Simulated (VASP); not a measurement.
# CaZn in VASP: notebook, part 2 of 2

VASP 6.6.1.

## 4. Single point, PBEsol

This run uses another cell than the first one, of 23.56 Å³/atom.

Contents of INCAR:

```
SYSTEM = CaZn
PREC = Accurate
ENCUT = 520
EDIFF = 1E-6
ISMEAR = 0
SIGMA = 0.1
LREAL = .FALSE.
LASPH = .TRUE.
NELM = 100
ALGO = Normal
ISIF = 2
LWAVE = .FALSE.
LCHARG = .FALSE.
GGA = PS
NBANDS = 18
```

Contents of KPOINTS:

```
Automatic mesh
0
G
  12 12 12
  0 0 0
```

Contents of POSCAR:

```
CaZn
1.0
    3.6119430763      0.0000000000      0.0000000000
    0.0000000000      3.6119430763      0.0000000000
    0.0000000000      0.0000000000      3.6119430763
Ca Zn
1 1
Direct
    0.0000000000      0.0000000000      0.0000000000
    0.5000000000      0.5000000000      0.5000000000
```

Potentials or basis: VASP PAW PBE potentials, release 64 (Ca_sv, Zn).

Run with:

```
$ cat potpaw_PBE.64/Ca_sv/POTCAR potpaw_PBE.64/Zn/POTCAR > POTCAR
$ mpirun -np 1 vasp_std > vasp.out
```

OUTCAR:

```text
SYSTEM = CaZn
   PREC = Accurate
   ENCUT = 520
   EDIFF = 1E-6
   ISMEAR = 0
   LREAL = .FALSE.
   LASPH = .TRUE.
   NELM = 100
   ISIF = 2
   GGA = PS

 ion  position               nearest neighbor table
   1  0.000  0.000  0.000-
   2  0.500  0.500  0.500-

  LATTYP: Found a simple cubic cell.
 ALAT       =     3.6119430763

  Lattice vectors:

 A1 = (   3.6119430763,   0.0000000000,   0.0000000000)
 A2 = (   0.0000000000,   3.6119430763,   0.0000000000)
 A3 = (   0.0000000000,   0.0000000000,   3.6119430763)

Analysis of symmetry for initial positions (statically):
=====================================================================
 Subroutine PRICEL returns:
 Original cell was already a primitive cell.

 Routine SETGRP: Setting up the symmetry group for a
 simple cubic supercell.

 Subroutine GETGRP returns: Found 48 space group operations
 (whereof 48 operations were pure point group operations)
 out of a pool of 48 trial point group operations.

The static configuration has the point symmetry O_h .

Analysis of symmetry for dynamics (positions and initial velocities):
=====================================================================
 Subroutine PRICEL returns:
 Original cell was already a primitive cell.

 Routine SETGRP: Setting up the symmetry group for a
 simple cubic supercell.

 Subroutine GETGRP returns: Found 48 space group operations
 (whereof 48 operations were pure point group operations)
 out of a pool of 48 trial point group operations.

The dynamic configuration has the point symmetry O_h .

 Subroutine INISYM returns: Found 48 space group operations
 (whereof 48 operations are pure point group operations),
 and found     1 'primitive' translations

----------------------------------------------------------------------------------------

                                     Primitive cell

  volume of cell :      47.1219

  direct lattice vectors                    reciprocal lattice vectors
     3.611943076  0.000000000  0.000000000     0.276859291  0.000000000  0.000000000
     0.000000000  3.611943076  0.000000000     0.000000000  0.276859291  0.000000000
     0.000000000  0.000000000  3.611943076     0.000000000  0.000000000  0.276859291

  length of vectors
     3.611943076  3.611943076  3.611943076     0.276859291  0.276859291  0.276859291

  position of ions in fractional coordinates (direct lattice)
     0.000000000  0.000000000  0.000000000
     0.500000000  0.500000000  0.500000000

  ion indices of the primitive-cell ions
   primitive index   ion index
                 1           1
                 2           2

----------------------------------------------------------------------------------------

 KPOINTS: Automatic mesh

Automatic generation of k-mesh.
 Grid dimensions read from file:
 generate k-points for:   12   12   12

 Generating k-lattice:

  Cartesian coordinates                     Fractional coordinates (reciprocal lattice)
     0.023071608  0.000000000  0.000000000     0.083333333  0.000000000  0.000000000
     0.000000000  0.023071608  0.000000000     0.000000000  0.083333333  0.000000000
     0.000000000  0.000000000  0.023071608     0.000000000  0.000000000  0.083333333

  Length of vectors
     0.023071608  0.023071608  0.023071608

  Shift w.r.t. Gamma in fractional coordinates (k-lattice)
     0.000000000  0.000000000  0.000000000

 Subroutine IBZKPT returns following result:
 ===========================================

 Found     84 irreducible k-points:

 Following reciprocal coordinates:
            Coordinates               Weight
  0.000000  0.000000  0.000000      1.000000
  0.083333  0.000000  0.000000      6.000000
  0.166667  0.000000  0.000000      6.000000
  0.250000  0.000000  0.000000      6.000000
  0.333333  0.000000  0.000000      6.000000
  0.416667  0.000000  0.000000      6.000000
[... 16 lines left out ...]
  0.333333  0.333333  0.000000     12.000000
  0.416667  0.333333  0.000000     24.000000
 [... further k-points ...]
   k-points           NKPTS =     84   k-points in BZ     NKDIM =     84   number of bands    NBANDS=     18
   number of dos      NEDOS =    301   number of ions     NIONS =      2
   total plane-waves  NPLWV =  21952
   dimension x,y,z NGX =    28 NGY =   28 NGZ =   28
   dimension x,y,z NGXF=    56 NGYF=   56 NGZF=   56
   ions per type =               1   1
   NGX,Y,Z   is equivalent  to a cutoff of  12.89, 12.89, 12.89 a.u.
   NGXF,Y,Z  is equivalent  to a cutoff of  25.77, 25.77, 25.77 a.u.
 SYSTEM =  CaZn
   PREC   = accura    normal or accurate (medium, high low for compatibility)
   ISTART =      0    job   : 0-new  1-cont  2-samecut
   ICHARG =      2    charge: 1-file 2-atom 10-const
   ISPIN  =      1    spin polarized calculation?
   LNONCOLLINEAR =      F non collinear calculations
   LSORBIT =      F    spin-orbit coupling
   LASPH  =      T    aspherical Exc in radial PAW
   ENCUT  =  520.0 eV  38.22 Ry    6.18 a.u.   6.72  6.72  6.72*2*pi/ulx,y,z
   NELM   =    100;   NELMIN=  2; NELMDL= -5     # of ELM steps
   EDIFF  = 0.1E-05   stopping-criterion for ELM
   LREAL  =      F    real-space projection
   EDIFFG = 0.1E-04   stopping-criterion for IOM
   NSW    =      0    number of steps for IOM
   IBRION =     -1    ionic relax: 0-MD 1-quasi-New 2-CG
   NFREE  =      0    steps in history (QN), initial steepest desc. (CG)
   ISIF   =      2    stress and relaxation
   ISYM   =      2    0-nonsym 1-usesym 2-fastsym
   POTIM  = 0.5000    time-step for ionic-motion
   TEBEG  =    0.0;   TEEND  =   0.0 temperature during run
   PSTRESS=    0.0 pullay stress
   NELECT =      22.0000    total number of electrons
   NUPDOWN=      -1.0000    fix difference up-down
   EMIN   =  10.00;   EMAX   =-10.00  energy-range for DOS
   EFERMI =   0.00;   METHOD = LEGACY
   ISMEAR =     0;   SIGMA  =   0.10  broadening in eV -4-tet -1-fermi 0-gaus
   EFERMI_NEDOS =   21; number of points for ismear=-14 and -15
   IALGO  =     38    algorithm
   IMIX   =      4    mixing-type and parameters
     AMIX     =   0.40;   BMIX     =  1.00
     AMIX_MAG =   1.60;   BMIX_MAG =  1.00
  volume/ion in A,a.u.               =      23.56       159.00
  Fermi-wavevector in a.u.,A,eV,Ry     =   1.270013  2.399977 21.945285  1.612933
  Thomas-Fermi vector in A             =   2.403023
   LORBIT       =      0    0 simple, 1 ext, 2 COOP (PROOUT), +10 PAW based schemes
   GGA     = PS    functional components
   LHFCALC =     F    Hartree Fock is set to
   AEXX    =    0.0000 exact exchange contribution
   IVDW    =     0    specifies the selected vdW correction
   LEPSILON=     F    determine dielectric tensor
   LRPA    =     F    only Hartree local field effects (RPA)
 non-spin polarized calculation
 Gauss-broadening in eV      SIGMA  =   0.10
  energy-cutoff  :      520.00
  volume of cell :       47.12
 maximum number of plane-waves:      1328
 NGX is ok and might be reduce to    28
   NGX = 13   NGY = 13   NGZ = 13

 number of electron      21.9999971 magnetization

 Free energy of the ion-electron system (eV)
  ---------------------------------------------------
  ext. energy  EPLUGINS =         0.00000000
  ---------------------------------------------------
  free energy    TOTEN  =        -4.14101363 eV

  energy without entropy =       -4.13446150  energy(sigma->0) =       -4.13773756

 E-fermi :   2.6022     XC(G=0):  -9.7513

 val. band max:        2.5582637355   @ k =   0.5000   0.4167   0.0000
 cond. band min:       2.6066313860   @ k =   0.2500   0.0833   0.0833
 fundamental gap:      0.0483676505
 Fermi energy:         2.6022231360

 k-point     1 :       0.0000    0.0000    0.0000
  band No.  band energies     occupation
      1     -38.1583      2.00000
      2     -19.1936      2.00000
      3     -19.1936      2.00000
      4     -19.1936      2.00000
      5      -4.4753      2.00000
      6      -4.4753      2.00000
[... 10 lines left out ...]
     17       7.4255      0.00000
     18       7.4255      0.00000

 k-point     2 :       0.0833    0.0000    0.0000
  band No.  band energies     occupation
      1     -38.1573      2.00000
      2     -19.2068      2.00000
      3     -19.1924      2.00000
      4     -19.1924      2.00000
      5      -4.4727      2.00000
      6      -4.4655      2.00000
[... 10 lines left out ...]
     17       8.0475      0.00000
     18       8.0475      0.00000
[... 442 lines left out ...]
 k-point    24 :       0.4167    0.3333    0.0000
  band No.  band energies     occupation
      1     -38.1340      2.00000
      2     -19.3523      2.00000
      3     -19.3139      2.00000
      4     -19.1647      2.00000
      5      -4.4454      2.00000
      6      -4.4147      2.00000
[... 10 lines left out ...]
     17       8.7761      0.00000
     18       9.9398      0.00000

 [... further k-points ...]
[... 5 lines left out ...]
  --------------------------------------------------------------------------------------
  -------------------------------------------------------------------------------------
  Total        0.0378535      0.0378535      0.0378535      0.0000000      0.0000000     -0.0000000
  in kB        1.2870461      1.2870461      1.2870461      0.0000000      0.0000000     -0.0000000
  external PRESSURE =       1.2870461 kB  Pullay stress =       0.0000000 kB

 VOLUME and BASIS-vectors are now :
 -----------------------------------------------------------------------------
  energy-cutoff  :      520.00
  volume of cell :       47.12
      direct lattice vectors                 reciprocal lattice vectors
     3.611943076  0.000000000  0.000000000     0.276859291  0.000000000  0.000000000
     0.000000000  3.611943076  0.000000000     0.000000000  0.276859291  0.000000000
     0.000000000  0.000000000  3.611943076     0.000000000  0.000000000  0.276859291

 POSITION                                       TOTAL-FORCE (eV/Angst)
 -----------------------------------------------------------------------------------
      0.00000      0.00000      0.00000         0.000000      0.000000      0.000000
      1.80597      1.80597      1.80597         0.000000      0.000000      0.000000
 -----------------------------------------------------------------------------------
    total drift:                                0.000000      0.000000      0.000000

  FREE ENERGIE OF THE ION-ELECTRON SYSTEM (eV)
  ---------------------------------------------------
  free  energy   TOTEN  =        -4.1410136289 eV

  energy  without entropy=       -4.1344614982  energy(sigma->0) =       -4.13773756
```

stdout:

```text
POSCAR found type information on POSCAR CaZn
 POSCAR found :  2 types and       2 ions
 scaLAPACK will be used
 -----------------------------------------------------------------------------
|                                                                             |
|                                                                             |
|     You enforced a specific xc type in the INCAR file but a different       |
|     I HOPE YOU KNOW WHAT YOU ARE DOING!                                     |
|                                                                             |
 -----------------------------------------------------------------------------

 LDA part: xc-table for (Slater+PW92), standard interpolation
 POSCAR, INCAR and KPOINTS ok, starting setup
 FFT: planning ... GRIDC
 FFT: planning ... GRID_SOFT
 FFT: planning ... GRID
 WAVECAR not read
 entering main loop
```

Run time: 20 s. Hardware: 1 thread of Intel Xeon 6975P-C (Granite Rapids), shared host; peak memory 0.21 GiB.

Results:

```yaml
Free_energy: -4.1410 eV
Pressure: 0.1 GPa
Band_gap_on_the_k_mesh: zero (bands 11 and 12 overlap by 2.22 eV)
```

Caveat: the PAW data sets were made with another functional, which shifts forces and pressure a little.

## 5. Relaxation of cell and atoms, PBEsol

Contents of INCAR:

```
SYSTEM = CaZn
ALGO = Normal
EDIFF = 1E-7
EDIFFG = -0.005
ENCUT = 600
GGA = PS
IBRION = 2
ISIF = 3
ISMEAR = 0
LASPH = .True.
LCHARG = .False.
LREAL = .False.
LWAVE = .False.
NELM = 100
NSW = 100
PREC = Accurate
SIGMA = 0.1
```

Contents of KPOINTS:

```
k-points
0
Gamma
  12 12 12
  0 0 0
```

Contents of POSCAR:

```
CaZn
1.0
    3.6486837200      0.0000000000      0.0000000000
    0.0000000000      3.6486837200      0.0000000000
    0.0000000000      0.0000000000      3.6486837200
Ca Zn
1 1
Direct
    0.0000000000      0.0000000000      0.0000000000
    0.5000000000      0.5000000000      0.5000000000
```

Run with:

```
$ cat potpaw_PBE.64/Ca_sv/POTCAR potpaw_PBE.64/Zn/POTCAR > POTCAR
$ mpirun -np 1 vasp_std > vasp.out
```

Run time: 64 s. Hardware: 1 thread of Intel Xeon 6975P-C (Granite Rapids), shared host; peak memory 0.23 GiB.

Results (log left out):

- Free energy: -4.1415 eV
- Relaxed volume: 23.64 Å³/atom
- Relaxed cell: a = 3.616 Å, b = 3.616 Å, c = 3.616 Å, α = 90.00°, β = 90.00°, γ = 90.00°
- Space group after relaxing (to 0.1 Å): Pm-3m (No. 221)
- Energy gained by relaxing: 2.0 meV/atom
- Ionic steps: 3
- Pressure after relaxing: 0.0 GPa
- Band gap on the k mesh: zero (bands 11 and 12 overlap by 2.21 eV)

Step by step:
```csv
step,energy change (eV),largest force (eV/Å),pressure (GPa),volume (Å³)
1,0.0000,0.0000,-0.96,48.57
2,-0.0038,0.0000,-0.22,47.56
3,-0.0040,0.0000,-0.01,47.29
```

Final structure:
```xyz
2
Lattice="3.6162 0.0000 0.0000 0.0000 3.6162 0.0000 0.0000 0.0000 3.6162" Properties=species:S:1:pos:R:3 pbc="T T T"
Ca    0.0000    0.0000    0.0000
Zn    1.8081    1.8081    1.8081
```

Levels at points of the mesh, in eV from the Fermi level:
| k point | band 7 | band 8 | band 9 | band 10 | band 11 | band 12 | band 13 | band 14 | band 15 |
| --- | --- | --- | --- | --- | --- | --- | --- | --- | --- |
| (0.00, 0.00, 0.00) | -6.91 | -6.91 | -6.91 | -6.58 | 1.48 | 1.48 | 4.66 | 4.66 | 4.66 |
| (0.50, 0.00, 0.00) | -6.95 | -6.95 | -6.90 | -4.13 | -2.70 | 2.00 | 2.52 | 2.52 | 4.90 |
| (0.50, 0.50, 0.00) | -6.97 | -6.97 | -6.81 | -3.26 | -0.25 | -0.25 | 1.28 | 3.76 | 3.76 |
| (0.50, 0.50, 0.50) | -7.02 | -6.80 | -6.80 | -0.73 | -0.73 | -0.73 | -0.41 | 4.79 | 4.79 |

Caveat: the PAW data sets were made with another functional, which shifts forces and pressure a little.

## 6. The runs side by side

| task | cell | k mesh | cutoff (eV) | gap on the mesh (eV) | pressure (GPa) |
| --- | --- | --- | --- | --- | --- |
| single point | a = 3.649 Å, 2 atoms, atomic positions A | 10 × 10 × 10 | 520 | none | -0.8 |
| single point | a = 3.692 Å, 2 atoms, atomic positions B | 12 × 12 × 12 | 520 | none | -2.0 |
| single point | a = 3.612 Å, 2 atoms, atomic positions B | 12 × 12 × 12 | 520 | none | 0.1 |
| relaxation of cell and atoms | relaxed from a = 3.649 Å, 2 atoms, atomic positions B | 12 × 12 × 12 | 600 | none | 0.0 |

Alike in all rows: level PBEsol; potentials or basis VASP PAW PBE potentials, release 64 (Ca_sv, Zn); no spin polarisation; smearing gaussian 0.1 eV.

Caveats: the PAW data sets were made with another functional, which shifts forces and pressure a little.

Total energies depend on the potentials used, so only differences within one code and one set of settings carry meaning.

The gap in the log of VASP goes by the Fermi energy; the results here count the filled bands.